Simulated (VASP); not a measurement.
# ZnSn3 (Fm-3m) in VASP: single point with PBEsol

Aim: the single point of ZnSn3 with PBEsol.

All numbers are computed with VASP 6.6.1; they aren't measurements. Logs are shortened: lines on timing, memory, paths and dates and some standing lists are left out, and cuts for length are marked.

## 1. The cell of the first run

It takes space group Fm-3m (No. 225, cubic). Conventional cell: a = 7.401 Å, b = 7.401 Å, c = 7.401 Å, α = 90.00°, β = 90.00°, γ = 90.00°. Within 4.2 Å of Zn (site symmetry m-3m) lie 14 Sn at 3.20 to 3.70 Å. Within 4.2 Å of Sn (site symmetry -43m) lie 4 Zn at 3.20 Å and 10 Sn at 3.20 to 3.70 Å. Within 4.2 Å of Sn (site symmetry m-3m) lie 8 Sn at 3.20 Å and 6 Zn at 3.70 Å.

## 2. Single point, PBEsol

File INCAR:

```
SYSTEM = ZnSn3
PREC     = Accurate       ! precision mode
ENCUT    = 520            ! plane-wave cutoff, eV
EDIFF    = 1E-6           ! SCF threshold, eV
ISMEAR   = -1             ! smearing method
SIGMA    = 0.1            ! smearing width, eV
LREAL    = .False.        ! projectors in reciprocal space
LASPH    = .True.         ! aspherical terms in the spheres
NELM     = 100            ! most SCF steps
ALGO     = Normal         ! electronic algorithm
ISIF     = 2              ! what is computed and relaxed
LWAVE    = .False.        ! write WAVECAR
LCHARG   = .False.        ! write CHGCAR
GGA      = PS             ! functional
NBANDS   = 35             ! bands
```

File KPOINTS:

```
Automatic mesh
0
Gamma
  5 5 5
  0 0 0
```

File POSCAR:

```
ZnSn3
1.0
    0.0000000000      3.7006940000      3.7006940000
    3.7006940000      0.0000000000      3.7006940000
    3.7006940000      3.7006940000      0.0000000000
Zn Sn
1 3
Direct
    0.0000000000      0.0000000000      0.0000000000
    0.2500000000      0.2500000000      0.2500000000
    0.7500000000      0.7500000000      0.7500000000
    0.5000000000      0.5000000000      0.5000000000
```

Potentials or basis: VASP PAW PBE potentials, release 64 (Zn, Sn_d).

Started as:

```bash
$ cat potpaw_PBE.64/Zn/POTCAR potpaw_PBE.64/Sn_d/POTCAR > POTCAR
$ mpirun -np 1 vasp_std > vasp.out
```

OUTCAR:

```text
SYSTEM = ZnSn3
   PREC = Accurate
   ENCUT = 520
   EDIFF = 1E-6
   ISMEAR = -1
   LREAL = .False.
   LASPH = .True.
   NELM = 100
   ISIF = 2
   GGA = PS

 ion  position               nearest neighbor table
   1  0.000  0.000  0.000-   3 3.20   3 3.20   3 3.20   2 3.20   3 3.20   2 3.20   2 3.20   2 3.20

   2  0.250  0.250  0.250-   1 3.20   1 3.20   1 3.20   1 3.20   4 3.20   4 3.20   4 3.20   4 3.20
                             3 3.70   3 3.70   3 3.70   3 3.70   3 3.70   3 3.70
   3  0.750  0.750  0.750-   4 3.20   4 3.20   4 3.20   1 3.20   4 3.20   1 3.20   1 3.20   1 3.20
                             2 3.70   2 3.70   2 3.70   2 3.70   2 3.70   2 3.70
   4  0.500  0.500  0.500-   2 3.20   2 3.20   2 3.20   2 3.20   3 3.20   3 3.20   3 3.20   3 3.20

  LATTYP: Found a face centered cubic cell.
 ALAT       =     7.4013880000

  Lattice vectors:

 A1 = (   0.0000000000,   3.7006940000,   3.7006940000)
 A2 = (   3.7006940000,   0.0000000000,   3.7006940000)
 A3 = (   3.7006940000,   3.7006940000,   0.0000000000)

Analysis of symmetry for initial positions (statically):
=====================================================================
 Subroutine PRICEL returns:
 Original cell was already a primitive cell.

 Routine SETGRP: Setting up the symmetry group for a
 face centered cubic supercell.

 Subroutine GETGRP returns: Found 48 space group operations
 (whereof 48 operations were pure point group operations)
 out of a pool of 48 trial point group operations.

The static configuration has the point symmetry O_h .

Analysis of symmetry for dynamics (positions and initial velocities):
=====================================================================
 Subroutine PRICEL returns:
 Original cell was already a primitive cell.

 Routine SETGRP: Setting up the symmetry group for a
 face centered cubic supercell.

 Subroutine GETGRP returns: Found 48 space group operations
 (whereof 48 operations were pure point group operations)
 out of a pool of 48 trial point group operations.

The dynamic configuration has the point symmetry O_h .

 Subroutine INISYM returns: Found 48 space group operations
 (whereof 48 operations are pure point group operations),
 and found     1 'primitive' translations

----------------------------------------------------------------------------------------

                                     Primitive cell

  volume of cell :     101.3630

  direct lattice vectors                    reciprocal lattice vectors
     0.000000000  3.700694000  3.700694000    -0.135109793  0.135109793  0.135109793
     3.700694000  0.000000000  3.700694000     0.135109793 -0.135109793  0.135109793
     3.700694000  3.700694000  0.000000000     0.135109793  0.135109793 -0.135109793

  length of vectors
     5.233571645  5.233571645  5.233571645     0.234017026  0.234017026  0.234017026

  position of ions in fractional coordinates (direct lattice)
     0.000000000  0.000000000  0.000000000
     0.250000000  0.250000000  0.250000000
     0.750000000  0.750000000  0.750000000
     0.500000000  0.500000000  0.500000000

  ion indices of the primitive-cell ions
   primitive index   ion index
                 1           1
                 2           2
                 3           3
                 4           4

----------------------------------------------------------------------------------------

 KPOINTS: Automatic mesh

Automatic generation of k-mesh.
 Grid dimensions read from file:
 generate k-points for:    5    5    5

 Generating k-lattice:

  Cartesian coordinates                     Fractional coordinates (reciprocal lattice)
    -0.027021959  0.027021959  0.027021959     0.200000000  0.000000000  0.000000000
     0.027021959 -0.027021959  0.027021959     0.000000000  0.200000000  0.000000000
     0.027021959  0.027021959 -0.027021959     0.000000000  0.000000000  0.200000000

  Length of vectors
     0.046803405  0.046803405  0.046803405

  Shift w.r.t. Gamma in fractional coordinates (k-lattice)
     0.000000000  0.000000000  0.000000000

 Subroutine IBZKPT returns following result:
 ===========================================

 Found     10 irreducible k-points:

 Following reciprocal coordinates:
            Coordinates               Weight
  0.000000  0.000000  0.000000      1.000000
  0.200000  0.000000  0.000000      8.000000
  0.400000  0.000000  0.000000      8.000000
  0.200000  0.200000  0.000000      6.000000
  0.400000  0.200000  0.000000     24.000000
 -0.400000  0.200000  0.000000     24.000000
 -0.200000  0.200000  0.000000     12.000000
  0.400000  0.400000  0.000000      6.000000
 -0.400000  0.400000  0.000000     12.000000
 -0.400000  0.400000  0.200000     24.000000
   k-points           NKPTS =     10   k-points in BZ     NKDIM =     10   number of bands    NBANDS=     35
   number of dos      NEDOS =    301   number of ions     NIONS =      4
   total plane-waves  NPLWV =  64000
   dimension x,y,z NGX =    40 NGY =   40 NGZ =   40
   dimension x,y,z NGXF=    80 NGYF=   80 NGZF=   80
   ions per type =               1   3
   NGX,Y,Z   is equivalent  to a cutoff of  12.71, 12.71, 12.71 a.u.
   NGXF,Y,Z  is equivalent  to a cutoff of  25.41, 25.41, 25.41 a.u.
 SYSTEM =  ZnSn3
   PREC   = accura    normal or accurate (medium, high low for compatibility)
   ISTART =      0    job   : 0-new  1-cont  2-samecut
   ICHARG =      2    charge: 1-file 2-atom 10-const
   ISPIN  =      1    spin polarized calculation?
   LNONCOLLINEAR =      F non collinear calculations
   LSORBIT =      F    spin-orbit coupling
   LASPH  =      T    aspherical Exc in radial PAW
   ENCUT  =  520.0 eV  38.22 Ry    6.18 a.u.   9.73  9.73  9.73*2*pi/ulx,y,z
   NELM   =    100;   NELMIN=  2; NELMDL= -5     # of ELM steps
   EDIFF  = 0.1E-05   stopping-criterion for ELM
   LREAL  =      F    real-space projection
   EDIFFG = 0.1E-04   stopping-criterion for IOM
   NSW    =      0    number of steps for IOM
   IBRION =     -1    ionic relax: 0-MD 1-quasi-New 2-CG
   NFREE  =      0    steps in history (QN), initial steepest desc. (CG)
   ISIF   =      2    stress and relaxation
   ISYM   =      2    0-nonsym 1-usesym 2-fastsym
   POTIM  = 0.5000    time-step for ionic-motion
   TEBEG  =    0.0;   TEEND  =   0.0 temperature during run
   PSTRESS=    0.0 pullay stress
   NELECT =      54.0000    total number of electrons
   NUPDOWN=      -1.0000    fix difference up-down
   EMIN   =  10.00;   EMAX   =-10.00  energy-range for DOS
   EFERMI =   0.00;   METHOD = LEGACY
   ISMEAR =    -1;   SIGMA  =   0.10  broadening in eV -4-tet -1-fermi 0-gaus
   EFERMI_NEDOS =   21; number of points for ismear=-14 and -15
   IALGO  =     38    algorithm
   IMIX   =      4    mixing-type and parameters
     AMIX     =   0.40;   BMIX     =  1.00
     AMIX_MAG =   1.60;   BMIX_MAG =  1.00
  volume/ion in A,a.u.               =      25.34       171.01
  Fermi-wavevector in a.u.,A,eV,Ry     =   1.327128  2.507909 23.963527  1.761270
  Thomas-Fermi vector in A             =   2.456464
   LORBIT       =      0    0 simple, 1 ext, 2 COOP (PROOUT), +10 PAW based schemes
   GGA     = PS    functional components
   LHFCALC =     F    Hartree Fock is set to
   AEXX    =    0.0000 exact exchange contribution
   IVDW    =     0    specifies the selected vdW correction
   LEPSILON=     F    determine dielectric tensor
   LRPA    =     F    only Hartree local field effects (RPA)
 non-spin polarized calculation
  energy-cutoff  :      520.00
  volume of cell :      101.36
 maximum number of plane-waves:      2746
   NGX = 19   NGY = 19   NGZ = 19

 number of electron      54.0000001 magnetization

 Free energy of the ion-electron system (eV)
  ---------------------------------------------------
  ext. energy  EPLUGINS =         0.00000000
  ---------------------------------------------------
  free energy    TOTEN  =       -14.03565511 eV

  energy without entropy =      -13.99910029  energy(sigma->0) =      -14.01737770

 E-fermi :   6.7351     XC(G=0): -10.4752

 val. band max:        6.4234454350   @ k =  -0.2000   0.2000   0.0000
 cond. band min:       6.7727311627   @ k =   0.0000   0.0000   0.0000
 fundamental gap:      0.3492857278
 Fermi energy:         6.7350952386

 k-point     1 :       0.0000    0.0000    0.0000
  band No.  band energies     occupation
      1     -14.8150      2.00000
      2     -14.8150      2.00000
      3     -14.8054      2.00000
      4     -14.8054      2.00000
      5     -14.8054      2.00000
      6     -14.7558      2.00000
[... 27 lines left out ...]
     34      11.2074      0.00000
     35      11.2074      0.00000

 k-point     2 :       0.2000    0.0000    0.0000
  band No.  band energies     occupation
      1     -14.8169      2.00000
      2     -14.8169      2.00000
      3     -14.8137      2.00000
      4     -14.8009      2.00000
      5     -14.8009      2.00000
      6     -14.7473      2.00000
[... 27 lines left out ...]
     34      12.5065      0.00000
     35      12.5065      0.00000

 k-point     3 :       0.4000    0.0000    0.0000
  band No.  band energies     occupation
      1     -14.8314      2.00000
      2     -14.8314      2.00000
      3     -14.8066      2.00000
      4     -14.7677      2.00000
      5     -14.7677      2.00000
      6     -14.7368      2.00000
[... 27 lines left out ...]
     34      12.2856      0.00000
     35      12.2856      0.00000

 k-point     4 :       0.2000    0.2000    0.0000
  band No.  band energies     occupation
      1     -14.8260      2.00000
      2     -14.8260      2.00000
      3     -14.8024      2.00000
      4     -14.7955      2.00000
      5     -14.7937      2.00000
      6     -14.7567      2.00000
[... 27 lines left out ...]
     34      11.5637      0.00000
     35      13.9455      0.00000

 k-point     5 :       0.4000    0.2000    0.0000
  band No.  band energies     occupation
      1     -14.8354      2.00000
      2     -14.8305      2.00000
      3     -14.7993      2.00000
      4     -14.7803      2.00000
      5     -14.7777      2.00000
      6     -14.7410      2.00000
[... 27 lines left out ...]
     34      12.0664      0.00000
     35      12.4638      0.00000

 k-point     6 :      -0.4000    0.2000    0.0000
  band No.  band energies     occupation
      1     -14.8340      2.00000
      2     -14.8280      2.00000
      3     -14.8095      2.00000
      4     -14.7668      2.00000
      5     -14.7582      2.00000
      6     -14.7427      2.00000
[... 27 lines left out ...]
     34      12.9035      0.00000
     35      12.9755      0.00000

 k-point     7 :      -0.2000    0.2000    0.0000
  band No.  band energies     occupation
      1     -14.8311      2.00000
      2     -14.8214      2.00000
      3     -14.8114      2.00000
      4     -14.7876      2.00000
      5     -14.7795      2.00000
      6     -14.7463      2.00000
[... 27 lines left out ...]
     34      11.5069      0.00000
     35      13.8948      0.00000

 k-point     8 :       0.4000    0.4000    0.0000
  band No.  band energies     occupation
      1     -14.8402      2.00000
      2     -14.8402      2.00000
      3     -14.7876      2.00000
      4     -14.7809      2.00000
      5     -14.7751      2.00000
      6     -14.7329      2.00000
[... 27 lines left out ...]
     34      11.9157      0.00000
     35      12.4532      0.00000

 k-point     9 :      -0.4000    0.4000    0.0000
  band No.  band energies     occupation
      1     -14.8398      2.00000
      2     -14.8323      2.00000
      3     -14.7989      2.00000
      4     -14.7802      2.00000
      5     -14.7591      2.00000
      6     -14.7435      2.00000
[... 27 lines left out ...]
     34      12.8293      0.00000
     35      13.0272      0.00000

 k-point    10 :      -0.4000    0.4000    0.2000
  band No.  band energies     occupation
      1     -14.8360      2.00000
      2     -14.8280      2.00000
      3     -14.8072      2.00000
      4     -14.7737      2.00000
      5     -14.7628      2.00000
      6     -14.7467      2.00000
[... 27 lines left out ...]
     34      13.0471      0.00000
     35      13.1569      0.00000

------------------------ aborting loop because EDIFF is reached ----------------------------------------

  FORCE on cell =-STRESS in cart. coord.  units (eV):
  Direction    XX          YY          ZZ          XY          YZ          ZX
  --------------------------------------------------------------------------------------
  -------------------------------------------------------------------------------------
  Total       -1.9177878     -1.9177878     -1.9177878     -0.0000000     -0.0000000      0.0000000
  in kB      -30.3131885    -30.3131885    -30.3131885     -0.0000000     -0.0000000      0.0000000
  external PRESSURE =     -30.3131885 kB  Pullay stress =       0.0000000 kB

 VOLUME and BASIS-vectors are now :
 -----------------------------------------------------------------------------
  energy-cutoff  :      520.00
  volume of cell :      101.36
      direct lattice vectors                 reciprocal lattice vectors
     0.000000000  3.700694000  3.700694000    -0.135109793  0.135109793  0.135109793
     3.700694000  0.000000000  3.700694000     0.135109793 -0.135109793  0.135109793
     3.700694000  3.700694000  0.000000000     0.135109793  0.135109793 -0.135109793

 POSITION                                       TOTAL-FORCE (eV/Angst)
 -----------------------------------------------------------------------------------
      0.00000      0.00000      0.00000         0.000000     -0.000000      0.000000
      1.85035      1.85035      1.85035        -0.000000     -0.000000     -0.000000
      5.55104      5.55104      5.55104         0.000000      0.000000      0.000000
      3.70069      3.70069      3.70069         0.000000     -0.000000      0.000000
 -----------------------------------------------------------------------------------
    total drift:                               -0.000000      0.000000      0.000000

  FREE ENERGIE OF THE ION-ELECTRON SYSTEM (eV)
  ---------------------------------------------------
  free  energy   TOTEN  =       -14.0356551106 eV

  energy  without entropy=      -13.9991002863  energy(sigma->0) =      -14.01737770
```

Run time: 41 s. Hardware: 1 thread of Intel Xeon 8259CL, shared host; peak memory 0.25 GiB.

Results:

```
Free energy            : -14.0357 eV
Pressure               : -3.0 GPa
Band gap on the k mesh : zero (bands 27 and 28 overlap by 3.40 eV)
```

Levels at points of the mesh, in eV from the Fermi level:
| k point | band 23 | band 24 | band 25 | band 26 | band 27 | band 28 | band 29 | band 30 | band 31 | band 32 |
| --- | --- | --- | --- | --- | --- | --- | --- | --- | --- | --- |
| (0.00, 0.00, 0.00) | -3.67 | -1.19 | -1.19 | -1.19 | -1.01 | -1.01 | -1.01 | 0.04 | 0.77 | 0.77 |

Caveat: the cell stands under tension; the PAW data sets were made with another functional, which shifts forces and pressure a little; spin-orbit coupling is left out, which moves the levels of the heavy elements.
